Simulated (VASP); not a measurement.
# YGe2Rh2 (I4/mmm) in VASP: single point with r2SCAN

Aim: the single point of YGe2Rh2 with r2SCAN.

All numbers are computed with VASP 6.6.1; they aren't measurements. Logs are shortened: lines on timing, memory, paths and dates and some standing lists are left out, and cuts for length are marked.

## 1. The cell of the first run

It takes space group I4/mmm (No. 139, tetragonal). Conventional cell: a = 4.140 Å, b = 4.140 Å, c = 10.298 Å, α = 90.00°, β = 90.00°, γ = 90.00°. Y (site symmetry 4/mmm) has 10 Ge at 3.19 to 3.89 Å and 8 Rh at 3.30 Å and 4 Y at 4.14 Å within 4.2 Å. Ge (site symmetry 4mm) has 4 Rh at 2.45 Å and 1 Ge at 2.51 Å and 4 Y at 3.19 Å within 3.2 Å. Within 3.4 Å of Rh (site symmetry -4m2) lie 4 Ge at 2.45 Å and 4 Rh at 2.93 Å and 4 Y at 3.30 Å.

## 2. Single point, r2SCAN

The input, POSCAR:

```
YGe2Rh2
1.0
    0.0000000000      4.1395620000      0.0000000000
    4.1395620000      0.0000000000      0.0000000000
    2.0697810000      2.0697810000     -5.1489780000
Y Ge Rh
1 2 2
Direct
    0.0000000000      0.0000000000      0.0000000000
    0.3780000000      0.3780000000      0.2440000000
    0.6220000000      0.6220000000      0.7560000000
    0.7500000000      0.2500000000      0.5000000000
    0.2500000000      0.7500000000      0.5000000000
```

The input, INCAR.step1:

```
SYSTEM = YGe2Rh2
PREC     = Accurate       ! precision mode
ENCUT    = 550            ! plane-wave cutoff, eV
ISMEAR   = -1             ! smearing method
SIGMA    = 0.1            ! smearing width, eV
LREAL    = .FALSE.        ! projectors in reciprocal space
LASPH    = .TRUE.         ! aspherical terms in the spheres
NELM     = 120            ! most SCF steps
NBANDS   = 42             ! bands
GGA      = PE             ! functional
ALGO     = Normal         ! electronic algorithm
EDIFF    = 1E-5           ! SCF threshold, eV
LWAVE    = .TRUE.         ! write WAVECAR
LCHARG   = .FALSE.        ! write CHGCAR
GGA_COMPAT= .FALSE.
```

The input, INCAR.step2:

```
SYSTEM = YGe2Rh2
PREC     = Accurate       ! precision mode
ENCUT    = 550            ! plane-wave cutoff, eV
EDIFF    = 1E-6           ! SCF threshold, eV
ISMEAR   = -1             ! smearing method
SIGMA    = 0.1            ! smearing width, eV
LREAL    = .FALSE.        ! projectors in reciprocal space
LASPH    = .TRUE.         ! aspherical terms in the spheres
NELM     = 120            ! most SCF steps
ALGO     = Normal         ! electronic algorithm
ISIF     = 2              ! what is computed and relaxed
LWAVE    = .FALSE.        ! write WAVECAR
LCHARG   = .FALSE.        ! write CHGCAR
METAGGA  = R2SCAN         ! meta-GGA
LMIXTAU  = .TRUE.       
NBANDS   = 42             ! bands
ISTART   = 1            
GGA_COMPAT= .FALSE.
```

The input, KPOINTS:

```
regular mesh
0
G
  9 9 9
  0 0 0
```

Potentials or basis: VASP PAW PBE potentials, release 64 (Y_sv, Ge_d, Rh_pv).

Command:

```bash
cat potpaw_PBE.64/Y_sv/POTCAR potpaw_PBE.64/Ge_d/POTCAR potpaw_PBE.64/Rh_pv/POTCAR > POTCAR
cp INCAR.step1 INCAR
mpirun -np 1 vasp_std > vasp.out
cp INCAR.step2 INCAR
mpirun -np 1 vasp_std > vasp.out
```

OUTCAR:

```text
SYSTEM = YGe2Rh2
   PREC = Accurate
   ENCUT = 550
   EDIFF = 1E-6
   ISMEAR = -1
   LREAL = .FALSE.
   LASPH = .TRUE.
   NELM = 120
   ISIF = 2
   METAGGA = R2SCAN
   ISTART = 1

 ion  position               nearest neighbor table
   1  0.000  0.000  0.000-   3 3.19   3 3.19   3 3.19   2 3.19   3 3.19   2 3.19   2 3.19   2 3.19
                             5 3.30   4 3.30   5 3.30   4 3.30   4 3.30   5 3.30   5 3.30   4 3.30
   2  0.378  0.378  0.244-   4 2.45   5 2.45   5 2.45   4 2.45   3 2.51   1 3.19   1 3.19   1 3.19
                             1 3.19
   3  0.622  0.622  0.756-   5 2.45   4 2.45   4 2.45   5 2.45   2 2.51   1 3.19   1 3.19   1 3.19
                             1 3.19
   4  0.750  0.250  0.500-   2 2.45   2 2.45   3 2.45   3 2.45   5 2.93   5 2.93   5 2.93   5 2.93
                             1 3.30   1 3.30   1 3.30   1 3.30
   5  0.250  0.750  0.500-   2 2.45   2 2.45   3 2.45   3 2.45   4 2.93   4 2.93   4 2.93   4 2.93
                             1 3.30   1 3.30   1 3.30   1 3.30

  LATTYP: Found a body centered tetragonal cell.
 ALAT       =     4.1395620000
 C/A-ratio  =     2.4876921761

  Lattice vectors:

 A1 = (  -2.0697810000,   2.0697810000,   5.1489780000)
 A2 = (   2.0697810000,  -2.0697810000,   5.1489780000)
 A3 = (   2.0697810000,   2.0697810000,  -5.1489780000)

Analysis of symmetry for initial positions (statically):
=====================================================================
 Subroutine PRICEL returns:
 Original cell was already a primitive cell.

 Routine SETGRP: Setting up the symmetry group for a
 body centered tetragonal supercell.

 Subroutine GETGRP returns: Found 16 space group operations
 (whereof 16 operations were pure point group operations)
 out of a pool of 16 trial point group operations.

The static configuration has the point symmetry D_4h.

Analysis of symmetry for dynamics (positions and initial velocities):
=====================================================================
 Subroutine PRICEL returns:
 Original cell was already a primitive cell.

 Routine SETGRP: Setting up the symmetry group for a
 body centered tetragonal supercell.

 Subroutine GETGRP returns: Found 16 space group operations
 (whereof 16 operations were pure point group operations)
 out of a pool of 16 trial point group operations.

The dynamic configuration has the point symmetry D_4h.

 Subroutine INISYM returns: Found 16 space group operations
 (whereof 16 operations are pure point group operations),
 and found     1 'primitive' translations

----------------------------------------------------------------------------------------

                                     Primitive cell

  volume of cell :      88.2328

  direct lattice vectors                    reciprocal lattice vectors
     0.000000000  4.139562000  0.000000000     0.000000000  0.241571451  0.097106649
     4.139562000  0.000000000  0.000000000     0.241571451  0.000000000  0.097106649
     2.069781000  2.069781000 -5.148978000     0.000000000  0.000000000 -0.194213298

  length of vectors
     4.139562000  4.139562000  5.922833884     0.260358344  0.260358344  0.194213298

  position of ions in fractional coordinates (direct lattice)
     0.000000000  0.000000000  0.000000000
     0.378000000  0.378000000  0.244000000
     0.622000000  0.622000000  0.756000000
     0.750000000  0.250000000  0.500000000
     0.250000000  0.750000000  0.500000000

  ion indices of the primitive-cell ions
   primitive index   ion index
                 1           1
                 2           2
                 3           3
                 4           4
                 5           5

----------------------------------------------------------------------------------------

 KPOINTS: regular mesh

Automatic generation of k-mesh.
 Grid dimensions read from file:
 generate k-points for:    9    9    9

 Generating k-lattice:

  Cartesian coordinates                     Fractional coordinates (reciprocal lattice)
     0.000000000  0.026841272  0.010789628     0.111111111  0.000000000  0.000000000
     0.026841272  0.000000000  0.010789628     0.000000000  0.111111111  0.000000000
     0.000000000  0.000000000 -0.021579255     0.000000000  0.000000000  0.111111111

  Length of vectors
     0.028928705  0.028928705  0.021579255

  Shift w.r.t. Gamma in fractional coordinates (k-lattice)
     0.000000000  0.000000000  0.000000000

 Subroutine IBZKPT returns following result:
 ===========================================

 Found     75 irreducible k-points:

 Following reciprocal coordinates:
            Coordinates               Weight
  0.000000  0.000000  0.000000      1.000000
  0.111111  0.000000  0.000000      8.000000
  0.222222  0.000000  0.000000      8.000000
  0.333333  0.000000  0.000000      8.000000
  0.444444  0.000000  0.000000      8.000000
  0.111111  0.111111  0.000000      8.000000
[... 16 lines left out ...]
 -0.333333  0.333333  0.000000      4.000000
  0.444444  0.444444  0.000000      8.000000
 [... further k-points ...]
   k-points           NKPTS =     75   k-points in BZ     NKDIM =     75   number of bands    NBANDS=     42
   number of dos      NEDOS =    301   number of ions     NIONS =      5
   total plane-waves  NPLWV =  49152
   dimension x,y,z NGX =    32 NGY =   32 NGZ =   48
   dimension x,y,z NGXF=    64 NGYF=   64 NGZF=   96
   ions per type =               1   2   2
   NGX,Y,Z   is equivalent  to a cutoff of  12.85, 12.85, 13.47 a.u.
   NGXF,Y,Z  is equivalent  to a cutoff of  25.70, 25.70, 26.95 a.u.
 SYSTEM =  YGe2Rh2
   PREC   = accura    normal or accurate (medium, high low for compatibility)
   ISTART =      1    job   : 0-new  1-cont  2-samecut
   ICHARG =      0    charge: 1-file 2-atom 10-const
   ISPIN  =      1    spin polarized calculation?
   LNONCOLLINEAR =      F non collinear calculations
   LSORBIT =      F    spin-orbit coupling
   LASPH  =      T    aspherical Exc in radial PAW
   ENCUT  =  550.0 eV  40.42 Ry    6.36 a.u.   7.92  7.92 11.33*2*pi/ulx,y,z
   NELM   =    120;   NELMIN=  2; NELMDL=  0     # of ELM steps
   EDIFF  = 0.1E-05   stopping-criterion for ELM
   LREAL  =      F    real-space projection
   EDIFFG = 0.1E-04   stopping-criterion for IOM
   NSW    =      0    number of steps for IOM
   IBRION =     -1    ionic relax: 0-MD 1-quasi-New 2-CG
   NFREE  =      0    steps in history (QN), initial steepest desc. (CG)
   ISIF   =      2    stress and relaxation
   ISYM   =      2    0-nonsym 1-usesym 2-fastsym
   POTIM  = 0.5000    time-step for ionic-motion
   TEBEG  =    0.0;   TEEND  =   0.0 temperature during run
   PSTRESS=    0.0 pullay stress
   NELECT =      69.0000    total number of electrons
   NUPDOWN=      -1.0000    fix difference up-down
   EMIN   =  10.00;   EMAX   =-10.00  energy-range for DOS
   EFERMI =   0.00;   METHOD = LEGACY
   ISMEAR =    -1;   SIGMA  =   0.10  broadening in eV -4-tet -1-fermi 0-gaus
   EFERMI_NEDOS =   21; number of points for ismear=-14 and -15
   IALGO  =     38    algorithm
   IMIX   =      4    mixing-type and parameters
     AMIX     =   0.40;   BMIX     =  1.00
     AMIX_MAG =   1.60;   BMIX_MAG =  1.00
  volume/ion in A,a.u.               =      17.65       119.08
  Fermi-wavevector in a.u.,A,eV,Ry     =   1.508278  2.850231 30.951908  2.274901
  Thomas-Fermi vector in A             =   2.618753
   LORBIT       =      0    0 simple, 1 ext, 2 COOP (PROOUT), +10 PAW based schemes
   METAGGA = R2SCAN    functional components
   LHFCALC =     F    Hartree Fock is set to
   AEXX    =    0.0000 exact exchange contribution
   IVDW    =     0    specifies the selected vdW correction
   LEPSILON=     F    determine dielectric tensor
   LRPA    =     F    only Hartree local field effects (RPA)
 non-spin polarized calculation
  energy-cutoff  :      550.00
  volume of cell :       88.23
 maximum number of plane-waves:      2612
   NGX = 15   NGY = 15   NGZ = 23

 number of electron      69.0000006 magnetization

 Free energy of the ion-electron system (eV)
  ---------------------------------------------------
  ext. energy  EPLUGINS =         0.00000000
  ---------------------------------------------------
  free energy    TOTEN  =      -101.16554407 eV

  energy without entropy =     -101.08895163  energy(sigma->0) =     -101.12724785

 E-fermi :   7.9802     XC(G=0): -12.9776

 val. band max:        7.9526554125   @ k =   0.0000   0.0000   0.1111
 cond. band min:       8.0069732961   @ k =   0.0000   0.0000   0.4444
 fundamental gap:      0.0543178836
 Fermi energy:         7.9801546622

 k-point     1 :       0.0000    0.0000    0.0000
  band No.  band energies     occupation
      1     -40.1567      2.00000
      2     -40.1567      2.00000
      3     -39.9895      2.00000
      4     -39.9895      2.00000
      5     -39.9762      2.00000
      6     -39.9373      2.00000
[... 34 lines left out ...]
     41      11.8381      0.00000
     42      13.4306      0.00000

 k-point     2 :       0.1111    0.0000    0.0000
  band No.  band energies     occupation
      1     -40.1520      2.00000
      2     -40.1517      2.00000
      3     -39.9950      2.00000
      4     -39.9946      2.00000
      5     -39.9750      2.00000
      6     -39.9384      2.00000
[... 34 lines left out ...]
     41      12.4602      0.00000
     42      12.7370      0.00000

 k-point     3 :       0.2222    0.0000    0.0000
  band No.  band energies     occupation
      1     -40.1386      2.00000
      2     -40.1373      2.00000
      3     -40.0106      2.00000
      4     -40.0092      2.00000
      5     -39.9715      2.00000
      6     -39.9417      2.00000
[... 34 lines left out ...]
     41      12.6819      0.00000
     42      13.1133      0.00000

 k-point     4 :       0.3333    0.0000    0.0000
  band No.  band energies     occupation
      1     -40.1176      2.00000
      2     -40.1151      2.00000
      3     -40.0341      2.00000
      4     -40.0316      2.00000
      5     -39.9662      2.00000
      6     -39.9467      2.00000
[... 844 lines left out ...]
     41      12.2072      0.00000
     42      12.9231      0.00000

 k-point    23 :      -0.3333    0.3333    0.0000
  band No.  band energies     occupation
      1     -40.1733      2.00000
      2     -40.1321      2.00000
      3     -40.0194      2.00000
      4     -39.9772      2.00000
      5     -39.9608      2.00000
      6     -39.9512      2.00000
[... 34 lines left out ...]
     41      12.0278      0.00000
     42      12.8161      0.00000

 k-point    24 :       0.4444    0.4444    0.0000
  band No.  band energies     occupation
      1     -40.1783      2.00000
      2     -40.1732      2.00000
      3     -39.9787      2.00000
      4     -39.9736      2.00000
      5     -39.9564      2.00000
      6     -39.9551      2.00000
[... 34 lines left out ...]
     41      12.4490      0.00000
     42      13.2014      0.00000

 [... further k-points ...]
[... 5 lines left out ...]
  --------------------------------------------------------------------------------------
  -------------------------------------------------------------------------------------
  Total       -1.1896346     -1.1896346     -0.8574257      0.0000000      0.0000000      0.0000000
  in kB      -21.6020193    -21.6020193    -15.5695925      0.0000000      0.0000000      0.0000000
  external PRESSURE =     -19.5912104 kB  Pullay stress =       0.0000000 kB

 VOLUME and BASIS-vectors are now :
 -----------------------------------------------------------------------------
  energy-cutoff  :      550.00
  volume of cell :       88.23
      direct lattice vectors                 reciprocal lattice vectors
     0.000000000  4.139562000  0.000000000     0.000000000  0.241571451  0.097106649
     4.139562000  0.000000000  0.000000000     0.241571451  0.000000000  0.097106649
     2.069781000  2.069781000 -5.148978000     0.000000000  0.000000000 -0.194213298

 POSITION                                       TOTAL-FORCE (eV/Angst)
 -----------------------------------------------------------------------------------
      0.00000      0.00000      0.00000        -0.000000     -0.000000     -0.000000
      2.06978      2.06978     -1.25635         0.000000      0.000000     -0.140754
      4.13956      4.13956     -3.89263        -0.000000     -0.000000      0.140754
      2.06978      4.13956     -2.57449         0.000000     -0.000000     -0.000000
      4.13956      2.06978     -2.57449        -0.000000      0.000000     -0.000000
 -----------------------------------------------------------------------------------
    total drift:                                0.000000     -0.000000     -0.000000

  FREE ENERGIE OF THE ION-ELECTRON SYSTEM (eV)
  ---------------------------------------------------
  free  energy   TOTEN  =      -101.1655440656 eV

  energy  without entropy=     -101.0889516269  energy(sigma->0) =     -101.12724785
```

Wall time 6.3 min (1 thread of Intel Xeon 6975P-C (Granite Rapids), shared host); peak memory 0.44 GiB.

Results:

```
Free energy            : -101.1655 eV
Pressure               : -2.0 GPa
Largest force          : 0.141 eV/Å
Band gap on the k mesh : zero (an odd number of electrons rules out a gap without spin polarisation)
```

Forces in eV/Å, atoms in the order of the input:
```
Y    0.000  0.000  0.000
Ge   0.000  0.000 -0.141
Ge   0.000  0.000  0.141
Rh   0.000  0.000  0.000
Rh   0.000  0.000  0.000
```

Levels at points of the mesh, in eV from the Fermi level:
```csv
k point,band 33,band 34,band 35,band 36,band 37,band 38
"(0.00, 0.00, 0.00)",-0.90,-0.90,-0.31,-0.03,2.27,2.27
```

Caveat: the PAW data sets were made with another functional, which shifts forces and pressure a little.

The gap in the log of VASP goes by the Fermi energy; the results here count the filled bands.